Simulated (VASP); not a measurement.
# Na4Li12B in VASP: a series of runs, part 2 of 2

VASP 6.6.1.

## (3) Single point, PBE

The input, INCAR:

```
SYSTEM = Na4Li12B
PREC     = Accurate       ! precision mode
ENCUT    = 520            ! plane-wave cutoff, eV
EDIFF    = 1E-6           ! SCF threshold, eV
ISMEAR   = -1             ! smearing method
SIGMA    = 0.05           ! smearing width, eV
LREAL    = Auto         
LASPH    = .TRUE.         ! aspherical terms in the spheres
NELM     = 60             ! most SCF steps
ALGO     = Normal         ! electronic algorithm
ISIF     = 2              ! what is computed and relaxed
LWAVE    = .FALSE.        ! write WAVECAR
LCHARG   = .TRUE.         ! write CHGCAR
GGA      = PE             ! functional
LELF     = .TRUE.         ! ELF
LVHAR    = .TRUE.       
NBANDS   = 48             ! bands
```

The input, KPOINTS:

```
regular mesh
0
G
  2 1 1
  0 0 0
```

The input, POSCAR:

```
Na4Li12B
1.0
    6.5501640000      0.0000000000      0.0000000000
   -3.2750820000      9.8563510000      0.0000000000
    0.0000000000      0.0000000000     17.4057370000
Na Li B
4 12 1
Direct
    0.0000000000      0.0000000000      0.0574523216
    0.2469438305      0.5893661863      0.0904816613
    0.6799435991      0.1213227897      0.2423109116
    0.7657933357      0.5556721752      0.3269266909
    0.7331409631      0.8236415282      0.1829511729
    0.2300176326      0.7857370339      0.2237423213
    0.5000027480      0.0000000000      0.0574523216
    0.3887976448      0.2776078084      0.1018170044
    0.8888003928      0.2776078084      0.1018170044
    0.7603209700      0.5792914640      0.1333525837
    0.1970350427      0.8990345413      0.3646556305
    0.7029746626      0.8488029698      0.3359696863
    0.1220013694      0.0615034915      0.2265919564
    1.0583020732      0.4611341459      0.2329404380
    0.3655005396      0.3708268912      0.2375481142
    0.3128769771      0.6273417008      0.3594734311
    0.4422261353      0.6152987044      0.2431267346
```

Potentials or basis: VASP PAW PBE potentials, release 64 (Na_pv, Li_sv, B).

Run with:

```sh
$ cat potpaw_PBE.64/Na_pv/POTCAR potpaw_PBE.64/Li_sv/POTCAR potpaw_PBE.64/B/POTCAR > POTCAR
$ mpirun -np 1 vasp_std > vasp.out
```

OUTCAR:

```text
SYSTEM = Na4Li12B
   PREC = Accurate
   ENCUT = 520
   EDIFF = 1E-6
   ISMEAR = -1
   LREAL = Auto
   LASPH = .TRUE.
   NELM = 60
   ISIF = 2
   GGA = PE

 ion  position               nearest neighbor table
   1  0.000  0.000  0.057-
   2  0.247  0.589  0.090-
   3  0.680  0.121  0.242-
   4  0.766  0.556  0.327-
   5  0.733  0.824  0.183-
   6  0.230  0.786  0.224-
   7  0.500  0.000  0.057-
   8  0.389  0.278  0.102-  15 2.58
   9  0.889  0.278  0.102-
  10  0.760  0.579  0.133-
  11  0.197  0.899  0.365-
  12  0.703  0.849  0.336-
  13  0.122  0.062  0.227-
  14  0.058  0.461  0.233-  15 2.47
  15  0.366  0.371  0.238-  14 2.47   8 2.58
  16  0.313  0.627  0.359-  17 2.21
  17  0.442  0.615  0.243-  16 2.21

  LATTYP: Found a base centered orthorhombic cell.
 ALAT       =     6.5501640000
 B/A-ratio  =     3.0094974721
 C/A-ratio  =     2.6572978936

  Lattice vectors:

 A1 = (   3.2750820000,  -9.8563510000,   0.0000000000)
 A2 = (   3.2750820000,   9.8563510000,   0.0000000000)
 A3 = (   0.0000000000,   0.0000000000,  17.4057370000)

Analysis of symmetry for initial positions (statically):
=====================================================================
 Subroutine PRICEL returns:
 Original cell was already a primitive cell.

 Routine SETGRP: Setting up the symmetry group for a
 base centered orthorhombic supercell.

 Subroutine GETGRP returns: Found  1 space group operations
 (whereof  1 operations were pure point group operations)
 out of a pool of  8 trial point group operations.

The static configuration has the point symmetry C_1 .

Analysis of symmetry for dynamics (positions and initial velocities):
=====================================================================
 Subroutine PRICEL returns:
 Original cell was already a primitive cell.

 Routine SETGRP: Setting up the symmetry group for a
 base centered orthorhombic supercell.

 Subroutine GETGRP returns: Found  1 space group operations
 (whereof  1 operations were pure point group operations)
 out of a pool of  8 trial point group operations.

The dynamic configuration has the point symmetry C_1 .

 Subroutine INISYM returns: Found  1 space group operations
 (whereof  1 operations are pure point group operations),
 and found     1 'primitive' translations

----------------------------------------------------------------------------------------

                                     Primitive cell

  volume of cell :    1123.7268

  direct lattice vectors                    reciprocal lattice vectors
     6.550164000  0.000000000  0.000000000     0.152667933  0.050728713  0.000000000
    -3.275082000  9.856351000  0.000000000     0.000000000  0.101457426  0.000000000
     0.000000000  0.000000000 17.405737000     0.000000000  0.000000000  0.057452322

  length of vectors
     6.550164000 10.386232096 17.405737000     0.160875418  0.101457426  0.057452322

[... 84 lines left out ...]

 Found      2 irreducible k-points:

 Following reciprocal coordinates:
            Coordinates               Weight
  0.000000  0.000000  0.000000      1.000000
  0.500000  0.000000  0.000000      1.000000
   k-points           NKPTS =      2   k-points in BZ     NKDIM =      2   number of bands    NBANDS=     48
   number of dos      NEDOS =    301   number of ions     NIONS =     17
   total plane-waves  NPLWV = 560000
   dimension x,y,z NGX =    50 NGY =   80 NGZ =  140
   dimension x,y,z NGXF=   100 NGYF=  160 NGZF=  280
   ions per type =               4  12   1
   NGX,Y,Z   is equivalent  to a cutoff of  12.69, 12.81, 13.37 a.u.
   NGXF,Y,Z  is equivalent  to a cutoff of  25.38, 25.61, 26.74 a.u.
 SYSTEM =  Na4Li12B
   PREC   = accura    normal or accurate (medium, high low for compatibility)
   ISTART =      0    job   : 0-new  1-cont  2-samecut
   ICHARG =      2    charge: 1-file 2-atom 10-const
   ISPIN  =      1    spin polarized calculation?
   LNONCOLLINEAR =      F non collinear calculations
   LSORBIT =      F    spin-orbit coupling
   LASPH  =      T    aspherical Exc in radial PAW
   ENCUT  =  520.0 eV  38.22 Ry    6.18 a.u.  12.18 19.31 32.36*2*pi/ulx,y,z
   NELM   =     60;   NELMIN=  2; NELMDL= -5     # of ELM steps
   EDIFF  = 0.1E-05   stopping-criterion for ELM
   LREAL  =      T    real-space projection
   EDIFFG = 0.1E-04   stopping-criterion for IOM
   NSW    =      0    number of steps for IOM
   IBRION =     -1    ionic relax: 0-MD 1-quasi-New 2-CG
   NFREE  =      0    steps in history (QN), initial steepest desc. (CG)
   ISIF   =      2    stress and relaxation
   ISYM   =      2    0-nonsym 1-usesym 2-fastsym
   POTIM  = 0.5000    time-step for ionic-motion
   TEBEG  =    0.0;   TEEND  =   0.0 temperature during run
   PSTRESS=    0.0 pullay stress
   NELECT =      67.0000    total number of electrons
   NUPDOWN=      -1.0000    fix difference up-down
   EMIN   =  10.00;   EMAX   =-10.00  energy-range for DOS
   EFERMI =   0.00;   METHOD = LEGACY
   ISMEAR =    -1;   SIGMA  =   0.05  broadening in eV -4-tet -1-fermi 0-gaus
   EFERMI_NEDOS =   21; number of points for ismear=-14 and -15
   IALGO  =     38    algorithm
   IMIX   =      4    mixing-type and parameters
     AMIX     =   0.40;   BMIX     =  1.00
     AMIX_MAG =   1.60;   BMIX_MAG =  1.00
  volume/ion in A,a.u.               =      66.10       446.08
  Fermi-wavevector in a.u.,A,eV,Ry     =   0.639557  1.208588  5.565241  0.409034
  Thomas-Fermi vector in A             =   1.705272
   LORBIT       =      0    0 simple, 1 ext, 2 COOP (PROOUT), +10 PAW based schemes
   GGA     = PE    functional components
   LHFCALC =     F    Hartree Fock is set to
   AEXX    =    0.0000 exact exchange contribution
   IVDW    =     0    specifies the selected vdW correction
   LEPSILON=     F    determine dielectric tensor
   LRPA    =     F    only Hartree local field effects (RPA)
 non-spin polarized calculation
  energy-cutoff  :      520.00
  volume of cell :     1123.73
 maximum number of plane-waves:     30286
 NGX is ok and might be reduce to    50
   NGX = 25   NGY = 39   NGZ = 65

 number of electron      67.0000000 magnetization

 Free energy of the ion-electron system (eV)
  ---------------------------------------------------
  ext. energy  EPLUGINS =         0.00000000
  ---------------------------------------------------
  free energy    TOTEN  =       -28.91760767 eV

  energy without entropy =      -28.86158119  energy(sigma->0) =      -28.88959443

 E-fermi :  -1.5488     XC(G=0):  -3.4664

 val. band max:       -1.6278345536   @ k =   0.0000   0.0000   0.0000
 cond. band min:      -1.4660382647   @ k =   0.0000   0.0000   0.0000
 fundamental gap:      0.1617962890
 Fermi energy:        -1.5488270161

 k-point     1 :       0.0000    0.0000    0.0000
  band No.  band energies     occupation
      1     -49.3180      2.00000
      2     -49.2574      2.00000
      3     -48.8688      2.00000
      4     -48.7977      2.00000
      5     -48.7955      2.00000
      6     -48.7123      2.00000
[... 37 lines left out ...]
     44       0.5640      0.00000
     45       0.7057      0.00000

 k-point     2 :       0.5000    0.0000    0.0000
  band No.  band energies     occupation
      1     -49.3180      2.00000
      2     -49.2574      2.00000
      3     -48.8687      2.00000
      4     -48.7977      2.00000
      5     -48.7955      2.00000
      6     -48.7123      2.00000
[... 37 lines left out ...]
     44       0.3994      0.00000
     45       0.6575      0.00000
 [bands above 45 left out]

------------------------ aborting loop because EDIFF is reached ----------------------------------------

  FORCE on cell =-STRESS in cart. coord.  units (eV):
  Direction    XX          YY          ZZ          XY          YZ          ZX
  --------------------------------------------------------------------------------------
  -------------------------------------------------------------------------------------
  Total       -4.2229769     -4.2485452     -0.6699476     -1.3676914      0.8342887     -0.8442722
  in kB       -6.0209988     -6.0574532     -0.9551920     -1.9500150      1.1895047     -1.2037390
  external PRESSURE =      -4.3445480 kB  Pullay stress =       0.0000000 kB

 VOLUME and BASIS-vectors are now :
 -----------------------------------------------------------------------------
  energy-cutoff  :      520.00
  volume of cell :     1123.73
      direct lattice vectors                 reciprocal lattice vectors
     6.550164000  0.000000000  0.000000000     0.152667933  0.050728713  0.000000000
    -3.275082000  9.856351000  0.000000000     0.000000000  0.101457426  0.000000000
     0.000000000  0.000000000 17.405737000     0.000000000  0.000000000  0.057452322

 POSITION                                       TOTAL-FORCE (eV/Angst)
 -----------------------------------------------------------------------------------
      0.00000      0.00000      1.00000         0.055989     -0.132607     -0.249797
     -0.31270      5.80900      1.57490         0.233857      0.119148     -0.020369
      4.05640      1.19580      4.21760        -0.176828      0.101587      0.186447
      3.19620      5.47690      5.69040        -0.122466      0.134343     -0.040659
      2.10470      8.11810      3.18440        -0.304983     -0.313906      0.237588
     -1.06670      7.74450      3.89440         0.185923     -0.283912     -0.013844
[... 9 lines left out ...]
     -0.00520      6.18330      6.25690        -0.034445     -0.122389     -0.134369
      0.88150      6.06460      4.23180        -0.031396      0.112300     -0.262983
 -----------------------------------------------------------------------------------
    total drift:                               -0.004410      0.004993      0.000189

  FREE ENERGIE OF THE ION-ELECTRON SYSTEM (eV)
  ---------------------------------------------------
  free  energy   TOTEN  =       -28.9176076732 eV

  energy  without entropy=      -28.8615811891  energy(sigma->0) =      -28.88959443
```

Run time: 5 min. Hardware: 1 thread of Intel Xeon Platinum 8488C (Sapphire Rapids), shared host; peak memory 1.1 GiB.

What came out:

| Property | Result |
| --- | --- |
| Free energy | -28.9176 eV |
| Largest force | 0.601 eV/Å |
| Band gap on the k mesh | zero (an odd number of electrons rules out a gap without spin polarisation) |

Forces in eV/Å, atoms in the order of the input:
```
Na   0.056 -0.133 -0.250
Na   0.234  0.119 -0.020
Na  -0.177  0.102  0.186
Na  -0.122  0.134 -0.041
Li  -0.305 -0.314  0.238
Li   0.186 -0.284 -0.014
Li  -0.025 -0.005  0.199
Li   0.170 -0.010 -0.282
Li  -0.029  0.040 -0.020
Li  -0.238 -0.249  0.335
Li  -0.002  0.102  0.058
Li  -0.114 -0.124 -0.195
Li   0.072  0.041 -0.006
Li   0.012  0.191 -0.074
Li   0.348  0.400  0.282
Li  -0.034 -0.122 -0.134
B   -0.031  0.112 -0.263
```

Caveat: the k points lie up to 0.64 Å⁻¹ apart, too coarse for converged energies and pressures of a metal; the cutoff is under 1.25 times the usual one of these potentials, so pressure, stress and relaxed cells hold a basis-set (Pulay) error; there is no dipole correction, which matters where the two faces differ.

The gap in the log of VASP goes by the Fermi energy; the results here count the filled bands.